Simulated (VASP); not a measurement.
# TaRh3 (Pm-3m) in VASP: notebook, part 2 of 2

VASP 6.6.1.

## (3) Relaxation of the atoms, r2SCAN

This run uses another cell than the first one, of 15.29 Å³/atom.

Contents of POSCAR:

```
TaRh3
1.0
    3.9401818300      0.0000000000      0.0000000000
    0.0000000000      3.9401818300      0.0000000000
    0.0000000000      0.0000000000      3.9401818300
Ta Rh
1 3
Direct
    0.0000000000      0.0000000000      0.0000000000
    0.0000000000      0.5000000000      0.5000000000
    0.5000000000      0.0000000000      0.5000000000
    0.5000000000      0.5000000000      0.0000000000
```

Contents of INCAR.step1:

```
ALGO     = Normal         # electronic algorithm
EDIFF    = 1E-4           # SCF threshold, eV
ENCUT    = 520            # plane-wave cutoff, eV
GGA      = PE             # functional
ISMEAR   = -1             # smearing method
LASPH    = T              # aspherical terms in the spheres
LCHARG   = F              # write CHGCAR
LREAL    = F              # projectors in reciprocal space
LWAVE    = T              # write WAVECAR
NELM     = 100            # most SCF steps
PREC     = Accurate       # precision mode
SIGMA    = 0.1            # smearing width, eV
```

Contents of INCAR.step2:

```
ALGO     = Normal         # electronic algorithm
EDIFF    = 1E-6           # SCF threshold, eV
EDIFFG   = -0.01          # ionic threshold
ENCUT    = 520            # plane-wave cutoff, eV
IBRION   = 2              # ionic algorithm
ISIF     = 2              # what is computed and relaxed
ISMEAR   = -1             # smearing method
ISTART   = 1            
LASPH    = T              # aspherical terms in the spheres
LCHARG   = F              # write CHGCAR
LMIXTAU  = T            
LREAL    = F              # projectors in reciprocal space
LWAVE    = F              # write WAVECAR
METAGGA  = R2SCAN         # meta-GGA
NELM     = 100            # most SCF steps
NSW      = 50             # ionic steps
PREC     = Accurate       # precision mode
SIGMA    = 0.1            # smearing width, eV
```

Contents of KPOINTS:

```
k-points
0
Gamma
  9 9 9
```

Potentials or basis: VASP PAW PBE potentials, release 64 (Ta_pv, Rh_pv).

Command:

```bash
> cat potpaw_PBE.64/Ta_pv/POTCAR potpaw_PBE.64/Rh_pv/POTCAR > POTCAR
> cp INCAR.step1 INCAR
> mpirun -np 1 vasp_std > vasp.out
> cp INCAR.step2 INCAR
> mpirun -np 1 vasp_std > vasp.out
```

OUTCAR:

```text
EDIFF = 1E-6
   EDIFFG = -0.01
   ENCUT = 520
   IBRION = 2
   ISIF = 2
   ISMEAR = -1
   ISTART = 1
   LASPH = T
   LREAL = F
   METAGGA = R2SCAN
   NELM = 100
   NSW = 50
   PREC = Accurate

 ion  position               nearest neighbor table
   1  0.000  0.000  0.000-   2 2.79   3 2.79   4 2.79   2 2.79   3 2.79   2 2.79   4 2.79   2 2.79
                             3 2.79   4 2.79   3 2.79   4 2.79
   2  0.000  0.500  0.500-   1 2.79   3 2.79   4 2.79   1 2.79   4 2.79   1 2.79   3 2.79   1 2.79
                             3 2.79   4 2.79   4 2.79   3 2.79
   3  0.500  0.000  0.500-   1 2.79   2 2.79   4 2.79   1 2.79   4 2.79   2 2.79   4 2.79   4 2.79
                             1 2.79   2 2.79   1 2.79   2 2.79
   4  0.500  0.500  0.000-   1 2.79   2 2.79   3 2.79   2 2.79   3 2.79   1 2.79   3 2.79   3 2.79
                             1 2.79   2 2.79   2 2.79   1 2.79

  LATTYP: Found a simple cubic cell.
 ALAT       =     3.9401818300

  Lattice vectors:

 A1 = (   3.9401818300,   0.0000000000,   0.0000000000)
 A2 = (   0.0000000000,   3.9401818300,   0.0000000000)
 A3 = (   0.0000000000,   0.0000000000,   3.9401818300)

Analysis of symmetry for initial positions (statically):
=====================================================================
 Subroutine PRICEL returns:
 Original cell was already a primitive cell.

 Routine SETGRP: Setting up the symmetry group for a
 simple cubic supercell.

 Subroutine GETGRP returns: Found 48 space group operations
 (whereof 48 operations were pure point group operations)
 out of a pool of 48 trial point group operations.

The static configuration has the point symmetry O_h .

Analysis of symmetry for dynamics (positions and initial velocities):
=====================================================================
 Subroutine PRICEL returns:
 Original cell was already a primitive cell.

 Routine SETGRP: Setting up the symmetry group for a
 simple cubic supercell.

 Subroutine GETGRP returns: Found 48 space group operations
 (whereof 48 operations were pure point group operations)
 out of a pool of 48 trial point group operations.

The dynamic configuration has the point symmetry O_h .

 Subroutine INISYM returns: Found 48 space group operations
 (whereof 48 operations are pure point group operations),
 and found     1 'primitive' translations

----------------------------------------------------------------------------------------

                                     Primitive cell

  volume of cell :      61.1715

  direct lattice vectors                    reciprocal lattice vectors
     3.940181830  0.000000000  0.000000000     0.253795394  0.000000000  0.000000000
     0.000000000  3.940181830  0.000000000     0.000000000  0.253795394  0.000000000
     0.000000000  0.000000000  3.940181830     0.000000000  0.000000000  0.253795394

  length of vectors
     3.940181830  3.940181830  3.940181830     0.253795394  0.253795394  0.253795394

  position of ions in fractional coordinates (direct lattice)
     0.000000000  0.000000000  0.000000000
     0.000000000  0.500000000  0.500000000
     0.500000000  0.000000000  0.500000000
     0.500000000  0.500000000  0.000000000

[... 31 lines left out ...]
 Found     35 irreducible k-points:

 Following reciprocal coordinates:
            Coordinates               Weight
  0.000000  0.000000  0.000000      1.000000
  0.111111  0.000000  0.000000      6.000000
  0.222222  0.000000  0.000000      6.000000
  0.333333  0.000000  0.000000      6.000000
  0.444444  0.000000  0.000000      6.000000
  0.111111  0.111111  0.000000     12.000000
[... 16 lines left out ...]
  0.333333  0.333333  0.111111     24.000000
  0.444444  0.333333  0.111111     48.000000
 [... further k-points ...]
   k-points           NKPTS =     35   k-points in BZ     NKDIM =     35   number of bands    NBANDS=     33
   number of dos      NEDOS =    301   number of ions     NIONS =      4
   total plane-waves  NPLWV =  27000
   dimension x,y,z NGX =    30 NGY =   30 NGZ =   30
   dimension x,y,z NGXF=    60 NGYF=   60 NGZF=   60
   ions per type =               1   3
   NGX,Y,Z   is equivalent  to a cutoff of  12.66, 12.66, 12.66 a.u.
   NGXF,Y,Z  is equivalent  to a cutoff of  25.32, 25.32, 25.32 a.u.
 SYSTEM =  unknown system
   PREC   = accura    normal or accurate (medium, high low for compatibility)
   ISTART =      1    job   : 0-new  1-cont  2-samecut
   ICHARG =      0    charge: 1-file 2-atom 10-const
   ISPIN  =      1    spin polarized calculation?
   LNONCOLLINEAR =      F non collinear calculations
   LSORBIT =      F    spin-orbit coupling
   LASPH  =      T    aspherical Exc in radial PAW
   ENCUT  =  520.0 eV  38.22 Ry    6.18 a.u.   7.33  7.33  7.33*2*pi/ulx,y,z
   NELM   =    100;   NELMIN=  2; NELMDL=  0     # of ELM steps
   EDIFF  = 0.1E-05   stopping-criterion for ELM
   LREAL  =      F    real-space projection
   EDIFFG = -.1E-01   stopping-criterion for IOM
   NSW    =     50    number of steps for IOM
   IBRION =      2    ionic relax: 0-MD 1-quasi-New 2-CG
   NFREE  =      1    steps in history (QN), initial steepest desc. (CG)
   ISIF   =      2    stress and relaxation
   ISYM   =      2    0-nonsym 1-usesym 2-fastsym
   POTIM  = 0.5000    time-step for ionic-motion
   TEBEG  =    0.0;   TEEND  =   0.0 temperature during run
   PSTRESS=    0.0 pullay stress
   NELECT =      56.0000    total number of electrons
   NUPDOWN=      -1.0000    fix difference up-down
   EMIN   =  10.00;   EMAX   =-10.00  energy-range for DOS
   EFERMI =   0.00;   METHOD = LEGACY
   ISMEAR =    -1;   SIGMA  =   0.10  broadening in eV -4-tet -1-fermi 0-gaus
   EFERMI_NEDOS =   21; number of points for ismear=-14 and -15
   IALGO  =     38    algorithm
   IMIX   =      4    mixing-type and parameters
     AMIX     =   0.40;   BMIX     =  1.00
     AMIX_MAG =   1.60;   BMIX_MAG =  1.00
  volume/ion in A,a.u.               =      15.29       103.20
  Fermi-wavevector in a.u.,A,eV,Ry     =   1.589600  3.003909 34.379593  2.526829
  Thomas-Fermi vector in A             =   2.688425
   LORBIT       =      0    0 simple, 1 ext, 2 COOP (PROOUT), +10 PAW based schemes
   METAGGA = R2SCAN    functional components
   LHFCALC =     F    Hartree Fock is set to
   AEXX    =    0.0000 exact exchange contribution
   IVDW    =     0    specifies the selected vdW correction
   LEPSILON=     F    determine dielectric tensor
   LRPA    =     F    only Hartree local field effects (RPA)
 conjugate gradient relaxation of ions
 non-spin polarized calculation
  energy-cutoff  :      520.00
  volume of cell :       61.17
 maximum number of plane-waves:      1667
 NGX is ok and might be reduce to    30
   NGX = 15   NGY = 15   NGZ = 15

 number of electron      55.9999964 magnetization

 Free energy of the ion-electron system (eV)
  ---------------------------------------------------
  ext. energy  EPLUGINS =         0.00000000
  ---------------------------------------------------
  free energy    TOTEN  =      -123.45816859 eV

  energy without entropy =     -123.38686205  energy(sigma->0) =     -123.42251532

 E-fermi :   9.4297     XC(G=0): -14.5884

 val. band max:        9.4044956824   @ k =   0.1111   0.1111   0.1111
 cond. band min:       9.4591344609   @ k =   0.3333   0.3333   0.1111
 fundamental gap:      0.0546387785
 Fermi energy:         9.4297232301

 k-point     1 :       0.0000    0.0000    0.0000
  band No.  band energies     occupation
      1     -38.5476      2.00000
      2     -38.5476      2.00000
      3     -38.5476      2.00000
      4     -38.3491      2.00000
      5     -38.3491      2.00000
      6     -38.3491      2.00000
[... 853 lines left out ...]
     32      11.5585      0.00000
     33      11.7264      0.00000

 [... further k-points ...]

------------------------ aborting loop because EDIFF is reached ----------------------------------------

  FORCE on cell =-STRESS in cart. coord.  units (eV):
  Direction    XX          YY          ZZ          XY          YZ          ZX
  --------------------------------------------------------------------------------------
  -------------------------------------------------------------------------------------
  Total       -5.1525587     -5.1525587     -5.1525587      0.0000000      0.0000000      0.0000000
  in kB     -134.9536825   -134.9536825   -134.9536825      0.0000000      0.0000000      0.0000000
  external PRESSURE =    -134.9536825 kB  Pullay stress =       0.0000000 kB

 VOLUME and BASIS-vectors are now :
 -----------------------------------------------------------------------------
  energy-cutoff  :      520.00
  volume of cell :       61.17
      direct lattice vectors                 reciprocal lattice vectors
     3.940181830  0.000000000  0.000000000     0.253795394  0.000000000  0.000000000
     0.000000000  3.940181830  0.000000000     0.000000000  0.253795394  0.000000000
     0.000000000  0.000000000  3.940181830     0.000000000  0.000000000  0.253795394

 POSITION                                       TOTAL-FORCE (eV/Angst)
 -----------------------------------------------------------------------------------
      0.00000      0.00000      0.00000         0.000000      0.000000      0.000000
      0.00000      1.97009      1.97009         0.000000      0.000000      0.000000
      1.97009      0.00000      1.97009         0.000000      0.000000      0.000000
      1.97009      1.97009      0.00000         0.000000      0.000000      0.000000
 -----------------------------------------------------------------------------------
    total drift:                                0.000000      0.000000     -0.000000

  FREE ENERGIE OF THE ION-ELECTRON SYSTEM (eV)
  ---------------------------------------------------
  free  energy   TOTEN  =      -123.4581685869 eV

  energy  without entropy=     -123.3868620464  energy(sigma->0) =     -123.42251532

 reached required accuracy - stopping structural energy minimisation
```

Run time: 5.7 min. Hardware: 1 thread of Oxide Virtual Turin-like, shared host; peak memory 0.17 GiB.

Results:

```
Free energy             : -123.4582 eV
Pressure after relaxing : -13.5 GPa
Band gap on the k mesh  : zero (bands 28 and 29 overlap by 1.74 eV)
```

Final structure:
```
Ta Rh
1.0
     3.94018    0.00000    0.00000
     0.00000    3.94018    0.00000
     0.00000    0.00000    3.94018
Ta Rh
1 3
Direct
  0.00000 0.00000 0.00000
  0.00000 0.50000 0.50000
  0.50000 0.00000 0.50000
  0.50000 0.50000 0.00000
```

Caveat: the relaxation stopped at its first step, so nothing moved; the PAW data sets were made with another functional, which shifts forces and pressure a little; spin-orbit coupling is left out, which moves the levels of the heavy elements.

## (4) Relaxation of the atoms, r2SCAN

This run uses another cell than the first one, of 15.00 Å³/atom.

Contents of POSCAR:

```
TaRh3
1.0
    3.9152433000      0.0000000000      0.0000000000
    0.0000000000      3.9152433000      0.0000000000
    0.0000000000      0.0000000000      3.9152433000
Ta Rh
1 3
Direct
    0.0000000000      0.0000000000      0.0000000000
    0.0000000000      0.5000000000      0.5000000000
    0.5000000000      0.0000000000      0.5000000000
    0.5000000000      0.5000000000      0.0000000000
```

Contents of INCAR.step1:

```
PREC     = Accurate       # precision mode
ENCUT    = 520            # plane-wave cutoff, eV
ISMEAR   = -1             # smearing method
SIGMA    = 0.1            # smearing width, eV
LREAL    = F              # projectors in reciprocal space
LASPH    = T              # aspherical terms in the spheres
NELM     = 60             # most SCF steps
GGA      = PE             # functional
ALGO     = Normal         # electronic algorithm
EDIFF    = 1E-4           # SCF threshold, eV
LWAVE    = T              # write WAVECAR
LCHARG   = F              # write CHGCAR
```

Contents of INCAR.step2:

```
PREC     = Accurate       # precision mode
ENCUT    = 520            # plane-wave cutoff, eV
EDIFF    = 1E-7           # SCF threshold, eV
ISMEAR   = -1             # smearing method
SIGMA    = 0.1            # smearing width, eV
LREAL    = F              # projectors in reciprocal space
LASPH    = T              # aspherical terms in the spheres
NELM     = 60             # most SCF steps
ALGO     = Normal         # electronic algorithm
ISIF     = 2              # what is computed and relaxed
LWAVE    = F              # write WAVECAR
LCHARG   = F              # write CHGCAR
METAGGA  = R2SCAN         # meta-GGA
LMIXTAU  = T            
IBRION   = 2              # ionic algorithm
NSW      = 50             # ionic steps
EDIFFG   = -0.01          # ionic threshold
ISTART   = 1
```

Contents of KPOINTS:

```
Automatic mesh
0
Gamma
  9 9 9
```

Command:

```bash
> cat potpaw_PBE.64/Ta_pv/POTCAR potpaw_PBE.64/Rh_pv/POTCAR > POTCAR
> cp INCAR.step1 INCAR
> mpirun -np 1 vasp_std > vasp.out
> cp INCAR.step2 INCAR
> mpirun -np 1 vasp_std > vasp.out
```

Wall time 11 min (1 thread of Oxide Virtual Turin-like, shared host); peak memory 0.17 GiB.

The run converged. Its results:

```
Free energy             : -123.5394 eV
Pressure after relaxing : -9.1 GPa
Band gap on the k mesh  : zero (bands 28 and 29 overlap by 1.80 eV)
```

Final structure:
```
Ta Rh
1.0
     3.91524    0.00000    0.00000
     0.00000    3.91524    0.00000
     0.00000    0.00000    3.91524
Ta Rh
1 3
Direct
  0.00000 0.00000 0.00000
  0.00000 0.50000 0.50000
  0.50000 0.00000 0.50000
  0.50000 0.50000 0.00000
```

Levels at points of the mesh, in eV from the Fermi level:
```
           k point  band 26  band 27  band 28  band 29  band 30  band 31
(0.00, 0.00, 0.00)     0.97     0.97     0.97     3.13     3.13     3.31
```

Caveat: the relaxation stopped at its first step, so nothing moved; the PAW data sets were made with another functional, which shifts forces and pressure a little; spin-orbit coupling is left out, which moves the levels of the heavy elements.

## (5) Summary

| task | cell | k mesh | cutoff (eV) | gap on the mesh (eV) | pressure (GPa) |
| --- | --- | --- | --- | --- | --- |
| relaxation of cell and atoms | relaxed from a = 3.860 Å, 4 atoms | 8 × 8 × 8 | 600 | none | 0.0 |
| relaxation of the atoms | atoms relaxed from a = 3.940 Å, 4 atoms | 9 × 9 × 9 | 520 | none | -13.5 |
| relaxation of the atoms | atoms relaxed from a = 3.915 Å, 4 atoms | 9 × 9 × 9 | 520 | none | -9.1 |

Alike in all rows: level r2SCAN; potentials or basis VASP PAW PBE potentials, release 64 (Ta_pv, Rh_pv); no spin polarisation; smearing fermi-dirac 0.1 eV.

Caveats: the PAW data sets were made with another functional, which shifts forces and pressure a little; spin-orbit coupling is left out, which moves the levels of the heavy elements; the relaxation stopped at its first step, so nothing moved (at least some runs).

Absolute energies hang on the potentials; compare differences alone.
